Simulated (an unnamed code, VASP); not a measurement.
# Cross-check of Al2O3 between VASP and the unnamed code, part 2 of 2

One calculation is typed for both programs; each brings its own data sets. How far apart do they land? The cell is taken from a series of runs on this material, whose earlier steps may have relaxed, scaled, displaced or heated it; both programs get it as it stands.

VASP 6.6.1 and the unnamed code.

So far: Starting point; VASP: relaxation of cell and atoms, PBEsol.

### Step 3. The unnamed code: relaxation of cell and atoms, PBEsol

Level of this step: the unnamed code beside VASP: Kohn-Sham DFT, plane waves, PBEsol (unnamed code).

The unnamed code runs on its PAW soft_1 files.

The same cell, functional and mesh now go to the unnamed code.

The input, input.yaml:

```yaml
crystal:
  lattice:
    - [4.6656063963, 0.0, 0.0]
    - [0.0, 9.6659844424, 0.0]
    - [0.0, 0.0, 3.0032187296]
  atoms:
    - { symbol: Al, position: [0.4255899424, 0.3300895687, 0.5] }
    - { symbol: Al, position: [0.5744100576, 0.6699104313, 0.5] }
    - { symbol: Al, position: [-0.0744100576, 0.1699104313, 0.0] }
    - { symbol: Al, position: [1.0744100576, 0.8300895687, 0.0] }
    - { symbol: O, position: [0.746590593, 0.2255859151, 0.5] }
    - { symbol: O, position: [0.0, 0.0, 0.0] }
    - { symbol: O, position: [0.753409407, 0.7255859151, 0.0] }
    - { symbol: O, position: [0.246590593, 0.2744140849, 0.0] }
    - { symbol: O, position: [0.253409407, 0.7744140849, 0.5] }
    - { symbol: O, position: [0.5, 0.5, 0.5] }
kpoints:
  mp_grid: { grid: [4, 2, 6] }
hamiltonian:
  xc: pbesol
  pseudopotentials: { kind: paw, paw: { folder: soft_1 }, xc_functional: pbe }
scf:
  occupations: { method: fixed }
output:
  forces: true
  stress: true
  eigenvalues: true
basis:
  ecutwfc: 600.0
relax:
  adjacent_minimum: "off"
  f_tol: 0.001
  max_steps: 60
  cell: { stress_tol: 0.01 }
```

Run with:

```console
> dft run input.yaml --threads 4 --pin off --max-ram 10240MiB --backend cpu --events-out ev --progress --plain --runs-dir out
```

Numbers of over 12 decimals in the logs are rounded to 6 here.

Output:

```text
Engine: dft, aarch64-unknown-linux-gnu
Pseudopotentials: kind: paw
Pseudopotential: Al, paw, valence charge 3, recommended cutoff 420 eV (normal), soft_1/Al.paw
Pseudopotential: O, paw, valence charge 6, recommended cutoff 420 eV (normal), soft_1/O.paw
Functional definition: PBEsol
  exchange = pbesol_x
  correlation = pbesol_c
Crystal: 10 atoms, lattice volume = 135.438 Å³
Basis set: ecut = 600 eV, 4479 PW (Γ), exchange–correlation on 80×160×48 points (8 copies of the dense FFT grid, shifted against one another)
Bands: 34, of which v1, the nominal top of the filled ones, is band 24 counted from 1 (23 counted from 0)
Symmetry: 8 space group operations
Space group: Pnnm (ITA 58), of the structure as read, at distance tolerance 5.1e-5 Å
k-points: 24 of 48
Non-local potential: Al, projectors of the file, l = 0: 2, l = 1: 2, l = 2: 1
Non-local potential: O, projectors of the file, l = 0: 2, l = 1: 2, l = 2: 1
PAW form: soft (Blöchl's): semilocal exchange-correlation on the pseudo side does not see the compensation charge
PAW frozen core: Al, regenerated for the run's functional, and the local potential with it (the file was generated under x = pbe(κ = 0.804, μ = 0.219515), c = pbe(β = 0.066725))
PAW frozen core: O, regenerated for the run's functional, and the local potential with it (the file was generated under x = pbe(κ = 0.804, μ = 0.219515), c = pbe(β = 0.066725))
PAW one-centre angular grid: Al, 110 points (default); XC on 64 Gauss nodes
PAW one-centre angular grid: O, 110 points (default); XC on 64 Gauss nodes
Initial density: superposition of atomic densities (chi_scale 0.1, normalization cell, long waves kept (reshape's long-wave potential 0.02 eV rms))
Initial wavefunctions: pseudopotential atomic-orbital guess
Functional: x = pbesol(κ = 0.804, μ = 0.123457), c = pbesol(β = 0.046)
SCF iter   1: F=—  HF=-5482.701233 eV  |F-HF|=—  |Δ(HF+E_count)|=         —  Δρ=1.15e-1  dr2=1.91e1  ethr=3.10e-3  ⟨swp⟩=4.9  Hψ=3097  notcnv=0  defer=186
preconditioner: auto → Resta (q_TF=auto, 2.295 Å⁻¹)  ε∞=2.8  [insulator: Δε(μ)=5.639 eV  Ē_g=16.556 eV  n_scr=22 (ndim 8)  ℏωp=22.1 eV  f_vac=0.051  ε∞_Penn≈2.8]
SCF iter   2: F=—  HF=-5477.521407 eV  |F-HF|=—  |Δ(HF+E_count)|=    5.18e0  Δρ=4.54e-2  dr2=1.23e0  ethr=3.10e-3  ⟨swp⟩=3.5  Hψ=1956  notcnv=0  defer=180
SCF iter   3: F=—  HF=-5477.278716 eV  |F-HF|=—  |Δ(HF+E_count)|=   2.43e-1  Δρ=2.03e-2  dr2=4.28e-1  ethr=2.57e-3  ⟨swp⟩=2.0  Hψ=1061  notcnv=0  defer=183
SCF iter   4: F=—  HF=-5477.235252 eV  |F-HF|=—  |Δ(HF+E_count)|=   4.35e-2  Δρ=5.64e-3  dr2=3.40e-2  ethr=8.91e-4  ⟨swp⟩=2.3  Hψ=1065  notcnv=0  defer=192
SCF iter   5: F=—  HF=-5477.232161 eV  |F-HF|=—  |Δ(HF+E_count)|=   3.09e-3  Δρ=1.56e-3  dr2=3.55e-3  ethr=7.09e-5  ⟨swp⟩=3.0  Hψ=1593  notcnv=0  defer=192
SCF iter   6: F=—  HF=-5477.238252 eV  |F-HF|=—  |Δ(HF+E_count)|=   6.09e-3  Δρ=2.95e-4  dr2=2.88e-4  ethr=7.40e-6  ⟨swp⟩=3.1  Hψ=1219  notcnv=0  defer=192
SCF iter   7: F=—  HF=-5477.238795 eV  |F-HF|=—  |Δ(HF+E_count)|=   5.44e-4  Δρ=6.18e-5  dr2=1.15e-5  ethr=6.01e-7  ⟨swp⟩=2.0  Hψ=1204  notcnv=0  defer=192
SCF iter   8: F=—  HF=-5477.238896 eV  |F-HF|=—  |Δ(HF+E_count)|=   1.01e-4  Δρ=1.17e-5  dr2=2.76e-7  ethr=2.39e-8  ⟨swp⟩=2.0  Hψ=1365  notcnv=0  defer=181
SCF iter   9: F=-5477.238897 eV  HF=-5477.238897 eV  |F-HF|=7.17e-9  |Δ(HF+E_count)|=   6.75e-7  Δρ=2.12e-6  dr2=5.71e-9  ethr=2.08e-10  ⟨swp⟩=14.1  Hψ=4858  notcnv=0
SCF 1 converged in 9 iterations: F = -5477.238897 eV  dr2 = 5.71e-9
  greatest PAW one-centre occupation: 0.857 electrons in one spin orbital (limit 2), on the O atom at site 9 (counted from 0), in its partial waves of l = 0
relax step   1: F+E_penalty+E_count = -5477.23889677 eV  Δ(F+E_penalty+E_count) = +0.000e0 eV  max|allowed force component| = 2.363e-3 eV/Å  Δτ_max = 0.0000 Å  P = -0.026 GPa  Ω = 135.438 Å³  (9 SCF iters, dr2 threshold 1.00e-7 eV, accepted)
[...]
relax step   2: F+E_penalty+E_count = -5477.23889960 eV  Δ(F+E_penalty+E_count) = -2.823e-6 eV  max|allowed force component| = 1.256e-3 eV/Å  Δτ_max = 0.0001 Å  P = -0.014 GPa  Ω = 135.429 Å³  energy of the carried Pulay correction = +5.288e-7 eV  (4 SCF iters, dr2 threshold 5.86e-9 eV, accepted)
[...]
relax step   3: F+E_penalty+E_count = -5477.23890140 eV  Δ(F+E_penalty+E_count) = -1.804e-6 eV  max|allowed force component| = 1.391e-4 eV/Å  Δτ_max = 0.0001 Å  P = +0.001 GPa  Ω = 135.417 Å³  energy of the carried Pulay correction = +1.222e-6 eV  (5 SCF iters, dr2 threshold 1.59e-9 eV, accepted)
[...]
relax step   4: F+E_penalty+E_count = -5477.23890005 eV  Δ(F+E_penalty+E_count) = +1.349e-6 eV  max|allowed force component| = 1.363e-4 eV/Å  Δτ_max = 0.0000 Å  P = +0.001 GPa  Ω = 135.417 Å³  stress off target by 9.56e-4 GPa  SCF on the basis re-selected at this cell (its energy is not comparable with the rows above)  (8 SCF iters)
basis re-selected at this cell: Δ(F+E_penalty+E_count) = +1.349e-6 eV, ΔP = -0.000 GPa vs the last step (what re-selecting the basis moved, of the pressure what is left beyond the Pulay correction that the steps carried, after the strain that the cell walked since its last selection, with what the two solves' SCF thresholds leave and, on support functions, any second-order correction that the steps lacked; it is no m [...]
SCF converged after 8 iterations
Free energy (F): -5477.238900 eV
Harris-Foulkes:  -5477.238900 eV  (|F-HF|=0.00e0)
Internal energy: -5477.238900 eV  (E = F + TS)
E sigma→0 (E₀):  -5477.238900 eV
Fermi energy:    2.998724 eV
--- Per-component energies (eV) ---
  E_band       = -190.030726
  E_kinetic    = 1122.003663
  E_local      = -3012.921993  (includes V_loc(G=0)·N_el)
  E_nonlocal   = 358.026341
  E_hartree    = 1144.644361
  E_xc         = -577.752782
  E_vxc        = -666.487903  (∫ρ·V_xc dr)
  E_paw        = -2774.153267  (= ΣΔE_a)
  E_vpaw       = -279.940775  (= ΣTr[D̂ρ^β])
  E_aug_tail   = 0.001184  (compensation charges beyond the density's cutoff)
  E_ewald      = -1737.374689
  E_core_change = 0.288284  (= ΣΔE_core)
  E_smearing   = -0.000000  (= −TS)
  E_closure    = -0.000000  (closes the sum)
  Σ components = -5477.238900   (vs F -5477.238900, Δ=0.00e0)
--- Forces (eV/Å), atoms counted from 1 ---
  atom   1  Al    -0.00012580     0.00013633    -0.00000000
  atom   2  Al     0.00012580    -0.00013633     0.00000000
  atom   3  Al    -0.00012580    -0.00013633    -0.00000000
  atom   4  Al     0.00012580     0.00013633     0.00000000
  atom   5  O      0.00007886     0.00007297     0.00000000
  atom   6  O     -0.00000000     0.00000000    -0.00000000
  atom   7  O     -0.00007886     0.00007297    -0.00000000
  atom   8  O      0.00007886    -0.00007297     0.00000000
  atom   9  O     -0.00007886    -0.00007297    -0.00000000
  atom  10  O     -0.00000000     0.00000000     0.00000000
  max |Σ_I F_I| component: 2.71e-20 eV/Å
--- Stress (GPa, compression-positive) ---
        0.000956       0.000000       0.000000
        0.000000       0.000835      -0.000000
        0.000000      -0.000000       0.000500
  P = ⅓ Tr σ = 0.0008 GPa (0.008 kbar)
--- Band table (eV; the first three rows and the last of 24) ---
  k-point 0: bands = [... 20 lower, 1.6770, 2.4540, 2.9385, 2.9987, 6.4001, 8.0694, 9.3060, 9.3906, ... 6 higher]
  k-point 1: bands = [... 20 lower, 1.8088, 2.3514, 2.4416, 2.5257, 7.3636, 8.7273, 9.6276, 10.2126, ... 6 higher]
  k-point 2: bands = [... 20 lower, 1.6274, 1.7806, 2.0635, 2.3700, 9.2090, 9.5307, 10.0532, 10.5830, ... 6 higher]
  k-point 23: bands = [... 20 lower, 1.4110, 1.4110, 2.1723, 2.1723, 9.9524, 9.9524, 11.0147, 11.0147, ... 6 higher]
--- Relaxed structure (3 steps of the walk, 3 accepted, 1 SCFs on fresh bases) ---
  F+E_penalty+E_count = -5477.23890005 eV   max|allowed force component| = 1.363e-4 eV/Å   (the final SCF, on the basis selected at the relaxed cell)
  cell:  # Å, volume = 135.4174 Å³
    - [4.665994, 0.0, 0.0]
    - [0.0, 9.664362, 0.0]
    - [0.0, 0.0, 3.003013]
  atoms:
    - { symbol: Al, position: [0.425557, 0.330081, 0.500000] }
    - { symbol: Al, position: [0.574443, 0.669919, 0.500000] }
    - { symbol: Al, position: [-0.074443, 0.169919, 0.0] }
    - { symbol: Al, position: [1.074443, 0.830081, 0.0] }
    - { symbol: O, position: [0.746572, 0.225597, 0.500000] }
    - { symbol: O, position: [0, 0, 0.0] }
    - { symbol: O, position: [0.753428, 0.725597, 0.0] }
    - { symbol: O, position: [0.246572, 0.274403, 0.0] }
    - { symbol: O, position: [0.253428, 0.774403, 0.500000] }
    - { symbol: O, position: [0.5, 0.5, 0.500000] }
```

It took 12 s on 4 threads of Arm Neoverse V1, shared host; peak memory 0.6 GiB.

### Step 4. Comparison

Known differences besides the potentials themselves: fixed occupations in the unnamed code, narrow Gaussian smearing in VASP; the unnamed code makes its cores anew for this functional, VASP keeps those of its PBE data sets; the unnamed code adds a Pulay correction to the stress that steers its cell, VASP none. Total energies have different zeros and are not compared.

Compared:

| quantity | unnamed code | VASP | difference |
| --- | --- | --- | --- |
| volume (Å³) | 135.42 | 135.34 | +0.05 % |
| edge a after relaxation, in the typed setting (Å) | 4.666 | 4.662 | +0.09 % |
| edge b after relaxation, in the typed setting (Å) | 9.664 | 9.671 | -0.07 % |
| edge c after relaxation, in the typed setting (Å) | 3.003 | 3.002 | +0.03 % |

### Step 5. Summary of results

| Property | Result |
| --- | --- |
| difference in edge a after relaxation, in the typed setting (relaxation of cell and atoms, PBEsol) | 0.090 % |

In words: The difference in edge a after relaxation, in the typed setting is 0.090 % (relaxation of cell and atoms, PBEsol), within the 1.2 % picked in this series as the mark of a large difference, as far as the stopping tolerances let one tell. Such differences can come from data sets, numerical settings and the points named under the comparisons, not from the functional's error against experiment.

[Lines on the potential files, build, host, timing and source positions are cut from VASP's logs without a mark.]

[Logs are printed without paths, hosts, clocks, repeated set-up lines and the standing remarks that a program may print on its own settings, such as how far it seeks lower states.]

[Hosts, paths, dates, database ids (printed as entryN), source tags and the programs' standing remarks are cut or masked in the printed files.]

[VASP runs that did not converge can be left out without a line of their own.]
